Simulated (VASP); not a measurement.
# Zn2Se: phonons from a supercell

Aim: the phonon dispersion and thermal properties of Zn2Se. The cell is invented: it takes the structure of a Materials Project entry for Cu2Se (space group 225 there), with some of its atoms replaced by other elements, volume scaled by an estimate. It may not be a known or stable phase.

Main program and level: VASP 6.6.1; PBE; plane waves and PAW (Se, Zn); invented cell.

This is a report of a sequence of runs, with most program output left out.

**1. The structure**

Symmetry: Fm-3m, No. 225, cubic system. Conventional cell: a = 6.170 Å, b = 6.170 Å, c = 6.170 Å, α = 90.00°, β = 90.00°, γ = 90.00°. Nearest to Se lie 8 Zn at 2.67 Å. Zn has 4 Se at 2.67 Å nearest. It derives from Cu2Se. it takes the structure of a Materials Project entry for Cu2Se (space group 225 there), with some of its atoms replaced by other elements, volume scaled by an estimate. Farther neighbours and most contacts between anions are not listed.

Coordinates:

```xyz
3
Lattice="0.0000 3.0850 3.0850 3.0850 0.0000 3.0850 3.0850 3.0850 0.0000" Properties=species:S:1:pos:R:3 pbc="T T T"
Se    0.0000    0.0000    0.0000
Zn    4.6276    4.6276    4.6276
Zn    1.5425    1.5425    1.5425
```

**2. Relax the host**

First cell and atoms are relaxed at a raised cutoff, so that later runs start from this functional's own cell.

INCAR

```
SYSTEM = Zn2Se
PREC = Accurate
ENCUT = 360
EDIFF = 1E-06
NELM = 120
ISMEAR = 0
SIGMA = 0.05
LREAL = .FALSE.
ALGO = Normal
GGA = PE
NBANDS = 21
LORBIT = 11
LWAVE = .FALSE.
LCHARG = .FALSE.
KPAR = 4
IBRION = 2
NSW = 40
ISIF = 3
EDIFFG = -0.02
POTIM = 0.4
```

POSCAR

```
Zn2Se
1.0
    0.0000000000      3.0850410000      3.0850410000
    3.0850410000      0.0000000000      3.0850410000
    3.0850410000      3.0850410000      0.0000000000
Se Zn
1 2
Direct
    0.0000000000      0.0000000000      0.0000000000
    0.7500000000      0.7500000000      0.7500000000
    0.2500000000      0.2500000000      0.2500000000
```

KPOINTS

```
Automatic mesh
0
Gamma
5 5 5
0 0 0
```

PAW data sets: Se and Zn (PBE family, release 64).

Started as:

```bash
$ mpirun -np 4 vasp_std
```

It took 7.4 s on 4 MPI ranks of AMD EPYC 9R14 (Zen 4), shared host; peak memory 0.52 GiB.

The k-mesh is coarse for a metal. After so large a change of volume the plane waves of the start cell no longer fit, so the final stress carries a basis-set error. The run keeps the 48 symmetry operations of its start, so it cannot find a distortion of lower symmetry.

The steps of the relaxation:

```
step  energy less that of the first step (eV)  largest force (eV/Å)  pressure (GPa)  volume (Å³)
   1                                   0.0000                0.0000            6.20        58.72
   2                                  -0.1139                0.0000            1.15        64.02
   3                                  -0.1192                0.0000           -0.28        66.00
   4                                  -0.1195                0.0000            0.13        65.60
```

```
conventional cell, symmetrised  before  after   change
                         a (Å)   6.170  6.402   +3.8 %
                         b (Å)   6.170  6.402   +3.8 %
                         c (Å)   6.170  6.402   +3.8 %
              volume (Å³/atom)   19.57  21.87  +11.7 %
```

The relaxed structure:

```cif
data_structure
_symmetry_space_group_name_H-M 'P 1'
_symmetry_Int_Tables_number 1
_cell_length_a 4.5270
_cell_length_b 4.5270
_cell_length_c 4.5270
_cell_angle_alpha 60.000
_cell_angle_beta 60.000
_cell_angle_gamma 60.000
_cell_volume 65.60
loop_
_atom_site_label
_atom_site_type_symbol
_atom_site_fract_x
_atom_site_fract_y
_atom_site_fract_z
_atom_site_occupancy
Se1 Se 0.00000 0.00000 0.00000 1
Zn2 Zn 0.75000 0.75000 0.75000 1
Zn3 Zn 0.25000 0.25000 0.25000 1
```

This step gave:

- electronic steps: 38
- electrons: 30
- free energy (TOTEN): -5.435 eV
- energy at zero smearing: -5.433 eV
- Fermi energy: 3.100 eV
- pressure: 0.1253 GPa
- metallic: yes

The run ended after 4 ionic steps, 0.119 eV below its first step, once forces and stress met EDIFFG = -0.02.

**3. Tight relaxation**

Force constants are second derivatives, so residual forces and stress must first be far smaller than in an ordinary relaxation. Mesh or cutoff differ from the step before, as the input shows, which can move the cell too.

INCAR

```
SYSTEM = Zn2Se
PREC = Accurate
ENCUT = 350
EDIFF = 1E-08
NELM = 120
ISMEAR = 1
SIGMA = 0.2
LREAL = .FALSE.
ALGO = Fast
GGA = PE
NBANDS = 21
LORBIT = 11
LWAVE = .FALSE.
LCHARG = .FALSE.
KPAR = 4
IBRION = 1
NSW = 30
ISIF = 3
EDIFFG = -0.002
POTIM = 0.4
```

POSCAR

```
Zn2Se
1.0
    0.0000000000      3.2010780896      3.2010780896
    3.2010780896      0.0000000000      3.2010780896
    3.2010780896      3.2010780896      0.0000000000
Se Zn
1 2
Direct
    0.0000000000      0.0000000000      0.0000000000
    0.7500000000      0.7500000000      0.7500000000
    0.2500000000      0.2500000000      0.2500000000
```

KPOINTS

```
Automatic mesh
0
Gamma
9 9 9
0 0 0
```

Started as:

```bash
$ mpirun -np 4 vasp_std
```

Run time: 18 s. Hardware: 4 MPI ranks; peak memory 0.57 GiB; 70 s of CPU time.

Step by step:

```
step  energy less that of the first step (eV)  largest force (eV/Å)  pressure (GPa)  volume (Å³)
   1                                   0.0000                0.0000            0.45        65.60
   2                                  -0.0008                0.0000            0.14        66.07
   3                                  -0.0009                0.0000            0.02        66.28
   4                                  -0.0009                0.0000           -0.01        66.30
```

```
conventional cell, symmetrised  before  after  change
                         a (Å)   6.402  6.425  +0.4 %
                         b (Å)   6.402  6.425  +0.4 %
                         c (Å)   6.402  6.425  +0.4 %
              volume (Å³/atom)   21.87  22.10  +1.1 %
```

Final coordinates:

```cif
data_structure
_symmetry_space_group_name_H-M 'P 1'
_symmetry_Int_Tables_number 1
_cell_length_a 4.5431
_cell_length_b 4.5431
_cell_length_c 4.5431
_cell_angle_alpha 60.000
_cell_angle_beta 60.000
_cell_angle_gamma 60.000
_cell_volume 66.30
loop_
_atom_site_label
_atom_site_type_symbol
_atom_site_fract_x
_atom_site_fract_y
_atom_site_fract_z
_atom_site_occupancy
Se1 Se 0.00000 0.00000 0.00000 1
Zn2 Zn 0.75000 0.75000 0.75000 1
Zn3 Zn 0.25000 0.25000 0.25000 1
```

Numbers from this step:

```
electronic steps        : 45
free energy (TOTEN)     : -5.465 eV
energy at zero smearing : -5.464 eV
Fermi energy            : 2.623 eV
pressure                : -0.01073 GPa
```

The run ended after 4 ionic steps, 0.001 eV below its first step, once forces and stress met EDIFFG = -0.002.

**4. Force constants in the supercell**

System of this step: Zn2Se. The structure is cubic, space group Fm-3m (No. 225). Conventional cell: a = 6.425 Å, b = 6.425 Å, c = 6.425 Å, α = 90.00°, β = 90.00°, γ = 90.00°. Se has 8 Zn at 2.78 Å nearest. Nearest to Zn lie 4 Se at 2.78 Å. it takes the structure of a Materials Project entry for Cu2Se (space group 225 there), with some of its atoms replaced by other elements, volume scaled by an estimate. Farther neighbours and most contacts between anions are not listed.

Each independent atom is moved by 0.015 Å both ways; the forces give the force constants out to half the supercell.

INCAR

```
SYSTEM = Zn2Se
PREC = Accurate
ENCUT = 350
EDIFF = 1E-07
NELM = 120
ISMEAR = 1
SIGMA = 0.2
LREAL = .FALSE.
ALGO = Fast
GGA = PE
NBANDS = 148
LWAVE = .FALSE.
LCHARG = .FALSE.
KPAR = 4
IBRION = 6
NSW = 1
NFREE = 2
POTIM = 0.015
ISIF = 0
ADDGRID = .TRUE.
```

POSCAR

```
Zn2Se
1.0
    0.0000000000      6.4248842340      6.4248842340
    6.4248842340      0.0000000000      6.4248842340
    6.4248842340      6.4248842340      0.0000000000
Se Zn
8 16
Direct
    0.0000000000      0.0000000000      0.0000000000
    0.0000000000      0.0000000000      0.5000000000
    0.0000000000      0.5000000000      0.0000000000
    0.0000000000      0.5000000000      0.5000000000
    0.5000000000      0.0000000000      0.0000000000
    0.5000000000      0.0000000000      0.5000000000
    0.5000000000      0.5000000000      0.0000000000
    0.5000000000      0.5000000000      0.5000000000
    0.3750000000      0.3750000000      0.3750000000
    0.3750000000      0.3750000000      0.8750000000
    0.3750000000      0.8750000000      0.3750000000
    0.3750000000      0.8750000000      0.8750000000
    0.8750000000      0.3750000000      0.3750000000
    0.8750000000      0.3750000000      0.8750000000
    0.8750000000      0.8750000000      0.3750000000
    0.8750000000      0.8750000000      0.8750000000
    0.1250000000      0.1250000000      0.1250000000
    0.1250000000      0.1250000000      0.6250000000
    0.1250000000      0.6250000000      0.1250000000
    0.1250000000      0.6250000000      0.6250000000
    0.6250000000      0.1250000000      0.1250000000
    0.6250000000      0.1250000000      0.6250000000
    0.6250000000      0.6250000000      0.1250000000
    0.6250000000      0.6250000000      0.6250000000
```

KPOINTS

```
Automatic mesh
0
Gamma
4 4 4
0 0 0
```

Started as:

```bash
$ mpirun -np 4 vasp_std
```

It took 10 min on 4 MPI ranks; peak memory 5 GiB.

The last energy, forces, stress and levels in OUTCAR belong to the last displaced cell, not to the cell of POSCAR.

This step gave:

```yaml
electrons: 240
lowest_frequency: -141.0 cm⁻¹
highest_frequency: 126.7 cm⁻¹
dynamically_stable: no
```

No long-range dipole term. The phonon branches at the labelled points (cm⁻¹):

```
          point  branch 1  branch 2  branch 3  branch 4  branch 5  branch 6  branch 7  branch 8  branch 9
              Γ         0         0         0        61        61        61       110       110       110
0.47 of the way       -74        26        26        61        67        67        88       119       119
              X      -141        35        35        57        59        59        88       127       127
0.53 of the way      -123       -31        34        54        64        71        94       115       126
              W       -84       -84        33        52        66        92        92        98       125
0.47 of the way      -103       -57        31        53        66        82        97       104       124
              K      -111       -32        22        56        63        77        96       112       121
0.47 of the way       -51       -24         4        62        67        77       101       110       111
              Γ         0         0         0        61        61        61       110       110       110
0.53 of the way       -39         7         7        65        65        72       100       112       112
              L       -70        22        22        62        62        89        94       115       115
0.47 of the way       -74       -36        16        60        64        90        96       106       116
              U      -111       -32        22        56        63        77        96       112       121
0.47 of the way      -105       -53        30        54        65        81        97       106       124
              W       -84       -84        33        52        66        92        92        98       125
0.47 of the way       -75       -56        23        57        66        92        95       101       119
              L       -70        22        22        62        62        89        94       115       115
0.47 of the way       -74       -36        16        60        64        90        96       106       116
              K      -111       -32        22        56        63        77        96       112       121
      jump to U      -111       -32        22        56        63        77        96       112       121
0.47 of the way      -132        22        31        56        61        66        91       122       125
              X      -141        35        35        57        59        59        88       127       127
```

The phonon density of states has structure finer than the step of the table below, so its rows give means over 10 cm⁻¹, whole bins alone (the curve runs from -167 to 153 cm⁻¹). Peaks (cm⁻¹: height): 20.3: 0.0648, 65.2: 0.296, 95.7: 0.181, 114.9: 0.126.

Phonon density of states against frequency; means over each step:

```
frequency (cm⁻¹)  phonon density of states (states/cm⁻¹/cell)
            -150                                            0
            -140                                       9.5e-4
            -130                                      0.00384
            -120                                      0.00573
            -110                                      0.00746
            -100                                      0.00934
             -90                                       0.0124
             -80                                       0.0156
             -70                                       0.0235
             -60                                       0.0172
             -50                                       0.0160
             -40                                       0.0153
             -30                                       0.0144
             -20                                       0.0166
             -10                                       0.0154
               0                                       0.0120
              10                                       0.0177
              20                                       0.0526
              30                                       0.0425
              40                                       9.2e-5
              50                                       0.0118
              60                                        0.133
              70                                       0.0961
              80                                       0.0339
              90                                       0.0641
             100                                       0.0767
             110                                       0.0796
             120                                       0.0902
             130                                      0.00751
             140                                            0
```

**5. What came out**

- highest frequency: 127 cm⁻¹
- lowest frequency: -141 cm⁻¹

The spectrum reaches 127 cm⁻¹, and its lowest point lies at -141 cm⁻¹. Imaginary modes (printed as negative) make the structure unstable in the harmonic picture at these settings. Where their wave vectors fit the supercell they are computed directly; elsewhere they may come from the interpolation. Frequencies between the wave vectors that fit the supercell are interpolated.

[Lines on the potential files, build, host, timing and source positions are cut from VASP's logs without a mark.]

[Logs are printed without paths, hosts, clocks, repeated set-up lines and the standing remarks that a program may print on its own settings, such as how far it seeks lower states.]

[Hosts, paths, dates, database ids (printed as entryN), source tags and the programs' standing remarks are cut or masked in the printed files.]

[Runs that stopped without an error message from VASP are left out.]
